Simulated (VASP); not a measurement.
# NbSi11N16 (a cell with a defect) in VASP: notebook

The runs below take NbSi11N16 (a cell with a defect) through single point, with PBE, LDA.

All numbers are computed with VASP 6.6.1; they aren't measurements. Logs are shortened: lines on timing, memory, paths and dates and some standing lists are left out, and cuts for length are marked.

### Step 1. The cell of the first run

The cell holds a defect, 28 atoms: a = 7.663 Å, b = 7.663 Å, c = 5.852 Å, α = 90.00°, β = 90.00°, γ = 120.00°.

### Step 2. Single point, PBE

INCAR

```
SYSTEM = NbSi11N16
PREC = Accurate
ENCUT = 520
EDIFF = 1E-6
ISMEAR = 0
SIGMA = 0.01
LREAL = .False.
LASPH = .True.
NELM = 120
ALGO = Normal
ISIF = 2
LWAVE = .False.
LCHARG = .False.
GGA = PE
NELECT = 136.0
NBANDS = 88
GGA_COMPAT = .False.
```

KPOINTS

```
Automatic mesh
0
Gamma
  1 1 1
  0.25 0.25 0.25
```

POSCAR

```
NbSi11N16
1.0
    7.6633883300      0.0000000000      0.0000000000
   -3.8316941700      6.6366889800      0.0000000000
    0.0000000000      0.0000000000      5.8522780000
Si N Nb
11 16 1
Direct
    0.2312259312      0.8230013146      0.3711640190
    0.4063223461      0.2301754064      0.1264344746
    0.8240494967      0.5903542457      0.1273047221
    0.1670443036      0.4133897055      0.3686008002
    0.5924471143      0.7622712884      0.3735947884
    0.7624525993      0.1671758061      0.1268651178
    0.2317574667      0.8232762112      0.8800787038
    0.8355203255      0.5980852506      0.6275294993
    0.1674900580      0.4135062325      0.8815725554
    0.5927008970      0.7623713302      0.8764674459
    0.7792338331      0.1662293041      0.6265499955
    0.3341874376      0.6685733682      0.3713527187
    0.6626597523      0.3284867542      0.1302174375
    0.9706233124      0.6718928590      0.3746220976
    0.3012837491      0.9713098755      0.1258255208
    0.6670436445      0.6931746940      0.1250614493
    0.3216255651      0.3083142555      0.3513847426
    0.0202037494      0.3376160481      0.1249245703
    0.7042299706      0.0238904981      0.3770621292
    0.3345811976      0.6686551144      0.8754756578
    0.6939022577      0.3368569892      0.6314535447
    0.9712410925      0.6718092803      0.8803412924
    0.2947006252      0.9595844031      0.6256897209
    0.6565709326      0.6782688712      0.6251273935
    0.3219044856      0.3085758678      0.9014132868
    0.0390682171      0.3260732056      0.6251892203
    0.7037857922      0.0240253077      0.8755050309
    0.4102517422      0.2480723776      0.6261773850
```

Potentials or basis: VASP PAW PBE potentials, release 64 (Si, N, Nb_sv).

Started as:

```console
> cat potpaw_PBE.64/Si/POTCAR potpaw_PBE.64/N/POTCAR potpaw_PBE.64/Nb_sv/POTCAR > POTCAR
> mpirun -np 1 vasp_std > vasp.out
```

OUTCAR:

```text
SYSTEM = NbSi11N16
   PREC = Accurate
   ENCUT = 520
   EDIFF = 1E-6
   ISMEAR = 0
   LREAL = .False.
   LASPH = .True.
   NELM = 120
   ISIF = 2
   GGA = PE
   NELECT = 136.0

 ion  position               nearest neighbor table
   1  0.231  0.823  0.371-  12 1.72  14 1.74  15 1.74  23 1.74   7 2.87   4 2.92   7 2.98   5 3.03
                             8 3.03   3 3.06   2 3.07
   2  0.406  0.230  0.126-  17 1.70  25 1.70  13 1.72  15 1.73  28 2.93  28 2.93   6 3.00   3 3.01
                             1 3.07   7 3.07
   3  0.824  0.590  0.127-  16 1.74  14 1.75  22 1.75  13 1.75   8 2.93   8 2.93   2 3.01   6 3.03
                             5 3.05  10 3.06   1 3.06   7 3.08
   4  0.167  0.413  0.369-  12 1.72  18 1.73  26 1.73  17 1.74   9 2.85   1 2.92   9 3.00   5 3.01
                            11 3.01   6 3.05
   5  0.592  0.762  0.374-  12 1.74  16 1.74  19 1.74  24 1.77  10 2.91  10 2.94   4 3.01   1 3.03
                             3 3.05   6 3.06  11 3.06   8 3.10
   6  0.762  0.167  0.127-  18 1.74  13 1.75  19 1.75  27 1.75  11 2.93  11 2.93   2 3.00   3 3.03
                             4 3.05   5 3.06   9 3.07  10 3.07
   7  0.232  0.823  0.880-  20 1.72  22 1.74  15 1.74  23 1.74   1 2.87   9 2.93   1 2.98   8 3.02
                            10 3.03   2 3.07   3 3.08
   8  0.836  0.598  0.628-  14 1.73  22 1.73  21 1.74  24 1.76   3 2.93   3 2.93  28 3.01   7 3.02
                             1 3.03  10 3.08   5 3.10  11 3.12
   9  0.167  0.414  0.882-  20 1.72  18 1.73  26 1.73  25 1.74   4 2.85   7 2.93   4 3.00  11 3.01
[... 6 lines left out ...]
  13  0.663  0.328  0.130-   2 1.72   6 1.75   3 1.75
  14  0.971  0.672  0.375-   8 1.73   1 1.74   3 1.75
  15  0.301  0.971  0.126-   2 1.73   1 1.74   7 1.74
  16  0.667  0.693  0.125-   3 1.74  10 1.74   5 1.74
  17  0.322  0.308  0.351-   2 1.70   4 1.74  28 1.89
[... 8 lines left out ...]
  26  0.039  0.326  0.625-   4 1.73   9 1.73  11 1.74
  27  0.704  0.024  0.876-  11 1.74  10 1.74   6 1.75
  28  0.410  0.248  0.626-  17 1.89  25 1.89  21 1.93  23 1.93   2 2.93   2 2.93   8 3.01

  LATTYP: Found a hexagonal cell.
 ALAT       =     7.6633883300
 C/A-ratio  =     0.7636671597

  Lattice vectors:

 A1 = (   7.6633883300,   0.0000000000,   0.0000000000)
 A2 = (  -3.8316941700,   6.6366889800,   0.0000000000)
 A3 = (   0.0000000000,   0.0000000000,   5.8522780000)

Analysis of symmetry for initial positions (statically):
=====================================================================
 Subroutine PRICEL returns:
 Original cell was already a primitive cell.

 Routine SETGRP: Setting up the symmetry group for a
 hexagonal supercell.

 Subroutine GETGRP returns: Found  1 space group operations
 (whereof  1 operations were pure point group operations)
 out of a pool of 24 trial point group operations.

The static configuration has the point symmetry C_1 .

Analysis of symmetry for dynamics (positions and initial velocities):
=====================================================================
 Subroutine PRICEL returns:
 Original cell was already a primitive cell.

 Routine SETGRP: Setting up the symmetry group for a
 hexagonal supercell.

 Subroutine GETGRP returns: Found  1 space group operations
 (whereof  1 operations were pure point group operations)
 out of a pool of 24 trial point group operations.

The dynamic configuration has the point symmetry C_1 .

 Subroutine INISYM returns: Found  1 space group operations
 (whereof  1 operations are pure point group operations),
 and found     1 'primitive' translations

----------------------------------------------------------------------------------------

                                     Primitive cell

  volume of cell :     297.6441

  direct lattice vectors                    reciprocal lattice vectors
     7.663388330  0.000000000  0.000000000     0.130490582  0.075338772  0.000000000
    -3.831694170  6.636688980  0.000000000     0.000000000  0.150677545  0.000000000
     0.000000000  0.000000000  5.852278000     0.000000000  0.000000000  0.170873632

  length of vectors
     7.663388330  7.663388339  5.852278000     0.150677545  0.150677545  0.170873632

  position of ions in fractional coordinates (direct lattice)
     0.231225931  0.823001315  0.371164019
     0.406322346  0.230175406  0.126434475
     0.824049497  0.590354246  0.127304722
     0.167044304  0.413389706  0.368600800
     0.592447114  0.762271288  0.373594788
     0.762452599  0.167175806  0.126865118
[... 20 lines left out ...]
     0.703785792  0.024025308  0.875505031
     0.410251742  0.248072378  0.626177385

  ion indices of the primitive-cell ions
   primitive index   ion index
                 1           1
                 2           2
                 3           3
                 4           4
                 5           5
                 6           6
[... 20 lines left out ...]
                27          27
                28          28

----------------------------------------------------------------------------------------

 KPOINTS: Automatic mesh

Automatic generation of k-mesh.
 Grid dimensions read from file:
 generate k-points for:    1    1    1

 Generating k-lattice:

  Cartesian coordinates                     Fractional coordinates (reciprocal lattice)
     0.130490582  0.075338772  0.000000000     1.000000000  0.000000000  0.000000000
     0.000000000  0.150677545  0.000000000     0.000000000  1.000000000  0.000000000
     0.000000000  0.000000000  0.170873632     0.000000000  0.000000000  1.000000000

  Length of vectors
     0.150677545  0.150677545  0.170873632

  Shift w.r.t. Gamma in fractional coordinates (k-lattice)
     0.250000000  0.250000000  0.250000000

 Subroutine IBZKPT returns following result:
 ===========================================

 Found      6 irreducible k-points:

 Following reciprocal coordinates:
            Coordinates               Weight
  0.250000  0.250000  0.250000      2.000000
 -0.250000  0.500000  0.250000      2.000000
  0.500000  0.250000  0.250000      2.000000
 -0.250000 -0.250000  0.250000      2.000000
  0.250000  0.500000  0.250000      2.000000
  0.500000 -0.250000  0.250000      2.000000
   k-points           NKPTS =      6   k-points in BZ     NKDIM =      6   number of bands    NBANDS=     88
   number of dos      NEDOS =    301   number of ions     NIONS =     28
   total plane-waves  NPLWV = 172800
   dimension x,y,z NGX =    60 NGY =   60 NGZ =   48
   dimension x,y,z NGXF=   120 NGYF=  120 NGZF=   96
   ions per type =              11  16   1
   NGX,Y,Z   is equivalent  to a cutoff of  13.02, 13.02, 13.64 a.u.
   NGXF,Y,Z  is equivalent  to a cutoff of  26.03, 26.03, 27.27 a.u.
 SYSTEM =  NbSi11N16
   PREC   = accura    normal or accurate (medium, high low for compatibility)
   ISTART =      0    job   : 0-new  1-cont  2-samecut
   ICHARG =      2    charge: 1-file 2-atom 10-const
   ISPIN  =      1    spin polarized calculation?
   LNONCOLLINEAR =      F non collinear calculations
   LSORBIT =      F    spin-orbit coupling
   LASPH  =      T    aspherical Exc in radial PAW
   ENCUT  =  520.0 eV  38.22 Ry    6.18 a.u.  14.25 14.25 10.88*2*pi/ulx,y,z
   NELM   =    120;   NELMIN=  2; NELMDL= -5     # of ELM steps
   EDIFF  = 0.1E-05   stopping-criterion for ELM
   LREAL  =      F    real-space projection
   EDIFFG = 0.1E-04   stopping-criterion for IOM
   NSW    =      0    number of steps for IOM
   IBRION =     -1    ionic relax: 0-MD 1-quasi-New 2-CG
   NFREE  =      0    steps in history (QN), initial steepest desc. (CG)
   ISIF   =      2    stress and relaxation
   ISYM   =      2    0-nonsym 1-usesym 2-fastsym
   POTIM  = 0.5000    time-step for ionic-motion
   TEBEG  =    0.0;   TEEND  =   0.0 temperature during run
   PSTRESS=    0.0 pullay stress
   NELECT =     136.0000    total number of electrons
   NUPDOWN=      -1.0000    fix difference up-down
   EMIN   =  10.00;   EMAX   =-10.00  energy-range for DOS
   EFERMI =   0.00;   METHOD = LEGACY
   ISMEAR =     0;   SIGMA  =   0.01  broadening in eV -4-tet -1-fermi 0-gaus
   EFERMI_NEDOS =   21; number of points for ismear=-14 and -15
   IALGO  =     38    algorithm
   IMIX   =      4    mixing-type and parameters
     AMIX     =   0.40;   BMIX     =  1.00
     AMIX_MAG =   1.60;   BMIX_MAG =  1.00
  volume/ion in A,a.u.               =      10.63        71.74
  Fermi-wavevector in a.u.,A,eV,Ry     =   1.260923  2.382800 21.632283  1.589928
  Thomas-Fermi vector in A             =   2.394409
   LORBIT       =      0    0 simple, 1 ext, 2 COOP (PROOUT), +10 PAW based schemes
   GGA     = PE    functional components
   LHFCALC =     F    Hartree Fock is set to
   AEXX    =    0.0000 exact exchange contribution
   IVDW    =     0    specifies the selected vdW correction
   LEPSILON=     F    determine dielectric tensor
   LRPA    =     F    only Hartree local field effects (RPA)
 non-spin polarized calculation
 Gauss-broadening in eV      SIGMA  =   0.01
  energy-cutoff  :      520.00
  volume of cell :      297.64
 maximum number of plane-waves:      8005
 NGX is ok and might be reduce to    60
   NGX = 29   NGY = 29   NGZ = 21

 number of electron     136.0000001 magnetization

 Free energy of the ion-electron system (eV)
  ---------------------------------------------------
  ext. energy  EPLUGINS =         0.00000000
  ---------------------------------------------------
  free energy    TOTEN  =      -240.15880697 eV

  energy without entropy =     -240.15880697  energy(sigma->0) =     -240.15880697

 E-fermi :   6.3980     XC(G=0): -10.7999

 val. band max:        6.2825367373   @ k =   0.5000   0.2500   0.2500
 cond. band min:       9.1269402624   @ k =   0.5000  -0.2500   0.2500
 fundamental gap:      2.8444035251
 Fermi energy:         6.3980263936

 k-point     1 :       0.2500    0.2500    0.2500
  band No.  band energies     occupation
      1     -48.2736      2.00000
      2     -24.6512      2.00000
      3     -24.6094      2.00000
      4     -24.4493      2.00000
      5     -10.6328      2.00000
      6     -10.2092      2.00000
[... 487 lines left out ...]
     79      12.7986      0.00000
     80      12.8611      0.00000
 [bands above 80 left out]

------------------------ aborting loop because EDIFF is reached ----------------------------------------

  FORCE on cell =-STRESS in cart. coord.  units (eV):
  Direction    XX          YY          ZZ          XY          YZ          ZX
  --------------------------------------------------------------------------------------
  -------------------------------------------------------------------------------------
  Total        3.3605387     -0.7552173      5.8229741      0.4162796     -0.1004443      0.0705581
  in kB       18.0893196     -4.0652312     31.3442727      2.2407759     -0.5406777      0.3798045
  external PRESSURE =      15.1227870 kB  Pullay stress =       0.0000000 kB

 VOLUME and BASIS-vectors are now :
 -----------------------------------------------------------------------------
  energy-cutoff  :      520.00
  volume of cell :      297.64
      direct lattice vectors                 reciprocal lattice vectors
     7.663388330  0.000000000  0.000000000     0.130490582  0.075338772  0.000000000
    -3.831694170  6.636688980  0.000000000     0.000000000  0.150677545  0.000000000
     0.000000000  0.000000000  5.852278000     0.000000000  0.000000000  0.170873632

 POSITION                                       TOTAL-FORCE (eV/Angst)
 -----------------------------------------------------------------------------------
     -1.38152      5.46200      2.17216        -0.080700     -0.068655      0.011869
      2.23184      1.52760      0.73993        -0.041031      0.114376      0.027671
      4.05295      3.91800      0.74502         0.031860     -0.030112     -0.009189
     -0.30386      2.74354      2.15715         0.060554     -0.009433     -0.016958
      1.61936      5.05896      2.18638         0.029142     -0.102274      0.017390
      5.20240      1.10949      0.74245         0.077810      0.121419     -0.098245
[... 20 lines left out ...]
      5.30133      0.15945      5.12370        -0.002014      0.049213      0.029308
      2.19338      1.64638      3.66456        -0.112490      0.066173      0.057477
 -----------------------------------------------------------------------------------
    total drift:                               -0.000650      0.000299      0.000048

  FREE ENERGIE OF THE ION-ELECTRON SYSTEM (eV)
  ---------------------------------------------------
  free  energy   TOTEN  =      -240.1588069670 eV

  energy  without entropy=     -240.1588069670  energy(sigma->0) =     -240.15880697
```

Run time: 5.6 min. Hardware: 1 thread of Intel Xeon 8481C, shared host; peak memory 0.49 GiB.

What came out:

* Free energy: -240.1588 eV
* Largest force: 0.174 eV/Å

Forces in eV/Å, atoms in the order of the input:
```
Si  -0.081 -0.069  0.012
Si  -0.041  0.114  0.028
Si   0.032 -0.030 -0.009
Si   0.061 -0.009 -0.017
Si   0.029 -0.102  0.017
Si   0.078  0.121 -0.098
Si  -0.072 -0.099  0.048
Si   0.054  0.005 -0.001
Si  -0.009  0.012  0.020
Si   0.010 -0.071  0.015
Si   0.075  0.044  0.018
N   -0.028  0.020  0.036
N    0.068 -0.003 -0.062
N    0.126  0.063  0.007
N    0.036 -0.091 -0.010
N   -0.053  0.002  0.047
N    0.007  0.027 -0.129
N   -0.100 -0.088  0.047
N   -0.035  0.092  0.042
N   -0.059  0.012  0.077
N    0.016  0.011 -0.123
N    0.060  0.071 -0.116
N   -0.061 -0.027 -0.009
N   -0.029  0.008  0.039
N    0.080 -0.021  0.010
N   -0.049 -0.109  0.025
N   -0.002  0.049  0.029
Nb  -0.112  0.066  0.057
```

Levels at points of the mesh, in eV from the Fermi level:
| k point | band 65 | band 66 | band 67 | band 68 | band 69 | band 70 | band 71 | band 72 |
| --- | --- | --- | --- | --- | --- | --- | --- | --- |
| (0.25, 0.25, 0.25) | -0.63 | -0.49 | -0.31 | -0.12 | 2.74 | 3.33 | 4.12 | 4.54 |

Caveat: the cell carries a net charge on a neutralising background, which shifts energy and pressure; the cell is charged against a uniform background, so pressure and absolute levels hang on convention.

(Part 1 of 2 ends here.)
